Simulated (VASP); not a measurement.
# Ca3Hg (Pm-3m) in VASP: single point with r2SCAN

Aim: the single point of Ca3Hg with r2SCAN.

Everything below comes from runs of VASP 6.6.1. Logs are shortened: lines on timing, memory, paths and dates and some standing lists are left out, and cuts for length are marked.

## 1. The cell of the first run

It takes space group Pm-3m (No. 221, cubic). Conventional cell: a = 5.062 Å, b = 5.062 Å, c = 5.062 Å, α = 90.00°, β = 90.00°, γ = 90.00°. Ca (site symmetry 4/mmm) has 8 Ca at 3.58 Å and 4 Hg at 3.58 Å within 4.7 Å. Within 4.7 Å of Hg (site symmetry m-3m) lie 12 Ca at 3.58 Å.

## 2. Single point, r2SCAN

File POSCAR:

```
Ca3Hg
1.0
    5.0615993869      0.0000000000      0.0000000000
    0.0000000000      5.0615993869      0.0000000000
    0.0000000000      0.0000000000      5.0615993869
Ca Hg
3 1
Direct
    0.5000000000      0.0000000000      0.0000000000
    0.0000000000      0.0000000000      0.5000000000
    0.0000000000      0.5000000000      0.0000000000
    0.5000000000      0.5000000000      0.5000000000
```

File INCAR.step1:

```
SYSTEM = Ca3Hg
PREC = Accurate ; ENCUT = 520
ISMEAR = -1 ; SIGMA = 0.02
LREAL = .FALSE. ; LASPH = .TRUE.
NELM = 100 ; NBANDS = 29
GGA = PE ; ALGO = Normal
EDIFF = 1E-4 ; LWAVE = .TRUE.
LCHARG = .FALSE.
```

File INCAR.step2:

```
SYSTEM = Ca3Hg
PREC = Accurate ; ENCUT = 520
EDIFF = 1E-7 ; ISMEAR = -1
SIGMA = 0.02 ; LREAL = .FALSE.
LASPH = .TRUE. ; NELM = 100
ALGO = Normal ; ISIF = 2
LWAVE = .FALSE. ; LCHARG = .FALSE.
METAGGA = R2SCAN ; LMIXTAU = .TRUE.
NBANDS = 29 ; ISTART = 1
```

File KPOINTS:

```
regular mesh
0
G
  8 8 8
  0 0 0
```

Potentials or basis: VASP PAW PBE potentials, release 64 (Ca_sv, Hg).

The run is started by

```sh
cat potpaw_PBE.64/Ca_sv/POTCAR potpaw_PBE.64/Hg/POTCAR > POTCAR
cp INCAR.step1 INCAR
mpirun -np 1 vasp_std > vasp.out
cp INCAR.step2 INCAR
mpirun -np 1 vasp_std > vasp.out
```

OUTCAR:

```text
SYSTEM = Ca3Hg
   PREC = Accurate
   ENCUT = 520
   EDIFF = 1E-7
   ISMEAR = -1
   LREAL = .FALSE.
   LASPH = .TRUE.
   NELM = 100
   ISIF = 2
   METAGGA = R2SCAN
   ISTART = 1

 ion  position               nearest neighbor table
   1  0.500  0.000  0.000-
   2  0.000  0.000  0.500-
   3  0.000  0.500  0.000-
   4  0.500  0.500  0.500-

  LATTYP: Found a simple cubic cell.
 ALAT       =     5.0615993869

  Lattice vectors:

 A1 = (   5.0615993869,   0.0000000000,   0.0000000000)
 A2 = (   0.0000000000,   5.0615993869,   0.0000000000)
 A3 = (   0.0000000000,   0.0000000000,   5.0615993869)

Analysis of symmetry for initial positions (statically):
=====================================================================
 Subroutine PRICEL returns:
 Original cell was already a primitive cell.

 Routine SETGRP: Setting up the symmetry group for a
 simple cubic supercell.

 Subroutine GETGRP returns: Found 48 space group operations
 (whereof 48 operations were pure point group operations)
 out of a pool of 48 trial point group operations.

The static configuration has the point symmetry O_h .

Analysis of symmetry for dynamics (positions and initial velocities):
=====================================================================
 Subroutine PRICEL returns:
 Original cell was already a primitive cell.

 Routine SETGRP: Setting up the symmetry group for a
 simple cubic supercell.

 Subroutine GETGRP returns: Found 48 space group operations
 (whereof 48 operations were pure point group operations)
 out of a pool of 48 trial point group operations.

The dynamic configuration has the point symmetry O_h .

 Subroutine INISYM returns: Found 48 space group operations
 (whereof 48 operations are pure point group operations),
 and found     1 'primitive' translations

----------------------------------------------------------------------------------------

                                     Primitive cell

  volume of cell :     129.6771

  direct lattice vectors                    reciprocal lattice vectors
     5.061599387  0.000000000  0.000000000     0.197566011  0.000000000  0.000000000
     0.000000000  5.061599387  0.000000000     0.000000000  0.197566011  0.000000000
     0.000000000  0.000000000  5.061599387     0.000000000  0.000000000  0.197566011

  length of vectors
     5.061599387  5.061599387  5.061599387     0.197566011  0.197566011  0.197566011

  position of ions in fractional coordinates (direct lattice)
     0.500000000  0.000000000  0.000000000
     0.000000000  0.000000000  0.500000000
     0.000000000  0.500000000  0.000000000
     0.500000000  0.500000000  0.500000000

  ion indices of the primitive-cell ions
   primitive index   ion index
                 1           1
                 2           2
                 3           3
                 4           4

----------------------------------------------------------------------------------------

 KPOINTS: regular mesh

Automatic generation of k-mesh.
 Grid dimensions read from file:
 generate k-points for:    8    8    8

 Generating k-lattice:

  Cartesian coordinates                     Fractional coordinates (reciprocal lattice)
     0.024695751  0.000000000  0.000000000     0.125000000  0.000000000  0.000000000
     0.000000000  0.024695751  0.000000000     0.000000000  0.125000000  0.000000000
     0.000000000  0.000000000  0.024695751     0.000000000  0.000000000  0.125000000

  Length of vectors
     0.024695751  0.024695751  0.024695751

  Shift w.r.t. Gamma in fractional coordinates (k-lattice)
     0.000000000  0.000000000  0.000000000

 Subroutine IBZKPT returns following result:
 ===========================================

 Found     35 irreducible k-points:

 Following reciprocal coordinates:
            Coordinates               Weight
  0.000000  0.000000  0.000000      1.000000
  0.125000  0.000000  0.000000      6.000000
  0.250000  0.000000  0.000000      6.000000
  0.375000  0.000000  0.000000      6.000000
  0.500000  0.000000  0.000000      3.000000
  0.125000  0.125000  0.000000     12.000000
[... 16 lines left out ...]
  0.375000  0.375000  0.125000     24.000000
  0.500000  0.375000  0.125000     24.000000
 [... further k-points ...]
   k-points           NKPTS =     35   k-points in BZ     NKDIM =     35   number of bands    NBANDS=     29
   number of dos      NEDOS =    301   number of ions     NIONS =      4
   total plane-waves  NPLWV =  64000
   dimension x,y,z NGX =    40 NGY =   40 NGZ =   40
   dimension x,y,z NGXF=    80 NGYF=   80 NGZF=   80
   ions per type =               3   1
   NGX,Y,Z   is equivalent  to a cutoff of  13.14, 13.14, 13.14 a.u.
   NGXF,Y,Z  is equivalent  to a cutoff of  26.28, 26.28, 26.28 a.u.
 SYSTEM =  Ca3Hg
   PREC   = accura    normal or accurate (medium, high low for compatibility)
   ISTART =      1    job   : 0-new  1-cont  2-samecut
   ICHARG =      0    charge: 1-file 2-atom 10-const
   ISPIN  =      1    spin polarized calculation?
   LNONCOLLINEAR =      F non collinear calculations
   LSORBIT =      F    spin-orbit coupling
   LASPH  =      T    aspherical Exc in radial PAW
   ENCUT  =  520.0 eV  38.22 Ry    6.18 a.u.   9.41  9.41  9.41*2*pi/ulx,y,z
   NELM   =    100;   NELMIN=  2; NELMDL=  0     # of ELM steps
   EDIFF  = 0.1E-06   stopping-criterion for ELM
   LREAL  =      F    real-space projection
   EDIFFG = 0.1E-05   stopping-criterion for IOM
   NSW    =      0    number of steps for IOM
   IBRION =     -1    ionic relax: 0-MD 1-quasi-New 2-CG
   NFREE  =      0    steps in history (QN), initial steepest desc. (CG)
   ISIF   =      2    stress and relaxation
   ISYM   =      2    0-nonsym 1-usesym 2-fastsym
   POTIM  = 0.5000    time-step for ionic-motion
   TEBEG  =    0.0;   TEEND  =   0.0 temperature during run
   PSTRESS=    0.0 pullay stress
   NELECT =      42.0000    total number of electrons
   NUPDOWN=      -1.0000    fix difference up-down
   EMIN   =  10.00;   EMAX   =-10.00  energy-range for DOS
   EFERMI =   0.00;   METHOD = LEGACY
   ISMEAR =    -1;   SIGMA  =   0.02  broadening in eV -4-tet -1-fermi 0-gaus
   EFERMI_NEDOS =   21; number of points for ismear=-14 and -15
   IALGO  =     38    algorithm
   IMIX   =      4    mixing-type and parameters
     AMIX     =   0.40;   BMIX     =  1.00
     AMIX_MAG =   1.60;   BMIX_MAG =  1.00
  volume/ion in A,a.u.               =      32.42       218.78
  Fermi-wavevector in a.u.,A,eV,Ry     =   1.124269  2.124560 17.197497  1.263980
  Thomas-Fermi vector in A             =   2.260940
   LORBIT       =      0    0 simple, 1 ext, 2 COOP (PROOUT), +10 PAW based schemes
   METAGGA = R2SCAN    functional components
   LHFCALC =     F    Hartree Fock is set to
   AEXX    =    0.0000 exact exchange contribution
   IVDW    =     0    specifies the selected vdW correction
   LEPSILON=     F    determine dielectric tensor
   LRPA    =     F    only Hartree local field effects (RPA)
 non-spin polarized calculation
  energy-cutoff  :      520.00
  volume of cell :      129.68
 maximum number of plane-waves:      3532
 NGX is ok and might be reduce to    40
   NGX = 19   NGY = 19   NGZ = 19

 number of electron      41.9999998 magnetization

 Free energy of the ion-electron system (eV)
  ---------------------------------------------------
  ext. energy  EPLUGINS =         0.00000000
  ---------------------------------------------------
  free energy    TOTEN  =       -71.22921832 eV

  energy without entropy =      -71.22483917  energy(sigma->0) =      -71.22702875

 E-fermi :   2.7177     XC(G=0):  -9.3339

 val. band max:        2.7081194022   @ k =   0.2500   0.2500   0.0000
 cond. band min:       2.7223012087   @ k =   0.1250   0.0000   0.0000
 fundamental gap:      0.0141818066
 Fermi energy:         2.7176885801

 k-point     1 :       0.0000    0.0000    0.0000
  band No.  band energies     occupation
      1     -40.8263      2.00000
      2     -40.7823      2.00000
      3     -40.7823      2.00000
      4     -21.0472      2.00000
      5     -21.0472      2.00000
      6     -21.0472      2.00000
[... 21 lines left out ...]
     28       6.6024      0.00000
     29       6.6172      0.00000

 k-point     2 :       0.1250    0.0000    0.0000
  band No.  band energies     occupation
      1     -40.8248      2.00000
      2     -40.7838      2.00000
      3     -40.7823      2.00000
      4     -21.0423      2.00000
      5     -21.0423      2.00000
      6     -21.0399      2.00000
[... 21 lines left out ...]
     28       6.5388      0.00000
     29       6.5723      0.00000

 k-point     3 :       0.2500    0.0000    0.0000
  band No.  band energies     occupation
      1     -40.8206      2.00000
      2     -40.7879      2.00000
      3     -40.7823      2.00000
      4     -21.0289      2.00000
      5     -21.0289      2.00000
      6     -21.0184      2.00000
[... 21 lines left out ...]
     28       6.0752      0.00000
     29       6.3477      0.00000

 k-point     4 :       0.3750    0.0000    0.0000
  band No.  band energies     occupation
      1     -40.8150      2.00000
      2     -40.7934      2.00000
      3     -40.7822      2.00000
      4     -21.0122      2.00000
      5     -21.0122      2.00000
      6     -20.9863      2.00000
[... 21 lines left out ...]
     28       5.3898      0.00000
     29       6.1511      0.00000

 k-point     5 :       0.5000    0.0000    0.0000
  band No.  band energies     occupation
      1     -40.8115      2.00000
      2     -40.7969      2.00000
      3     -40.7822      2.00000
      4     -21.0036      2.00000
      5     -21.0036      2.00000
      6     -20.9597      2.00000
[... 21 lines left out ...]
     28       5.4895      0.00000
     29       6.0665      0.00000
[... 510 lines left out ...]
     28       5.8926      0.00000
     29       6.2351      0.00000

 k-point    22 :       0.5000    0.2500    0.1250
  band No.  band energies     occupation
      1     -40.8064      2.00000
      2     -40.7968      2.00000
      3     -40.7872      2.00000
      4     -21.0352      2.00000
      5     -21.0081      2.00000
      6     -20.9719      2.00000
[... 21 lines left out ...]
     28       5.8477      0.00000
     29       6.0521      0.00000

 k-point    23 :       0.3750    0.3750    0.1250
  band No.  band energies     occupation
      1     -40.8053      2.00000
      2     -40.7946      2.00000
      3     -40.7905      2.00000
      4     -21.0469      2.00000
      5     -21.0160      2.00000
      6     -20.9718      2.00000
[... 21 lines left out ...]
     28       5.8902      0.00000
     29       6.2365      0.00000

 k-point    24 :       0.5000    0.3750    0.1250
  band No.  band energies     occupation
      1     -40.8020      2.00000
      2     -40.7968      2.00000
      3     -40.7916      2.00000
      4     -21.0427      2.00000
      5     -21.0284      2.00000
      6     -20.9727      2.00000
[... 21 lines left out ...]
     28       5.9717      0.00000
     29       6.1173      0.00000

 [... further k-points ...]

------------------------ aborting loop because EDIFF is reached ----------------------------------------

  FORCE on cell =-STRESS in cart. coord.  units (eV):
  Direction    XX          YY          ZZ          XY          YZ          ZX
  --------------------------------------------------------------------------------------
  -------------------------------------------------------------------------------------
  Total        0.0542183      0.0542183      0.0542183      0.0000000     -0.0000000      0.0000000
  in kB        0.6698737      0.6698737      0.6698737      0.0000000     -0.0000000      0.0000000
  external PRESSURE =       0.6698737 kB  Pullay stress =       0.0000000 kB

 VOLUME and BASIS-vectors are now :
 -----------------------------------------------------------------------------
  energy-cutoff  :      520.00
  volume of cell :      129.68
      direct lattice vectors                 reciprocal lattice vectors
     5.061599387  0.000000000  0.000000000     0.197566011  0.000000000  0.000000000
     0.000000000  5.061599387  0.000000000     0.000000000  0.197566011  0.000000000
     0.000000000  0.000000000  5.061599387     0.000000000  0.000000000  0.197566011

 POSITION                                       TOTAL-FORCE (eV/Angst)
 -----------------------------------------------------------------------------------
      2.53080      0.00000      0.00000         0.000000      0.000000      0.000000
      0.00000      0.00000      2.53080         0.000000      0.000000      0.000000
      0.00000      2.53080      0.00000         0.000000      0.000000      0.000000
      2.53080      2.53080      2.53080         0.000000      0.000000      0.000000
 -----------------------------------------------------------------------------------
    total drift:                               -0.000000      0.000000     -0.000000

  FREE ENERGIE OF THE ION-ELECTRON SYSTEM (eV)
  ---------------------------------------------------
  free  energy   TOTEN  =       -71.2292183218 eV

  energy  without entropy=      -71.2248391705  energy(sigma->0) =      -71.22702875
```

Wall time 5.4 min (1 thread of Intel Xeon Platinum 8375C at 2.90GHz (Ice Lake), shared host); peak memory 0.33 GiB.

Results:

| Item | Value |
| --- | --- |
| Free energy | -71.2292 eV |
| Pressure | 0.1 GPa |
| Band gap on the k mesh | zero (bands 21 and 22 overlap by 1.20 eV) |

Levels at points of the mesh, in eV from the Fermi level:
```tsv
k point	band 18	band 19	band 20	band 21	band 22	band 23	band 24	band 25
(0.00, 0.00, 0.00)	-6.30	-1.72	0.76	0.76	0.94	0.94	0.94	1.33
(0.50, 0.00, 0.00)	-5.39	-3.11	-0.22	0.35	0.35	1.56	1.70	1.91
(0.50, 0.50, 0.00)	-4.87	-1.89	-1.89	-1.06	0.42	1.29	1.69	1.69
(0.50, 0.50, 0.50)	-4.73	-0.58	-0.58	-0.58	-0.11	-0.11	-0.11	0.15
```

Caveat: the PAW data sets were made with another functional, which shifts forces and pressure a little; spin-orbit coupling is left out, which moves the levels of the heavy elements.
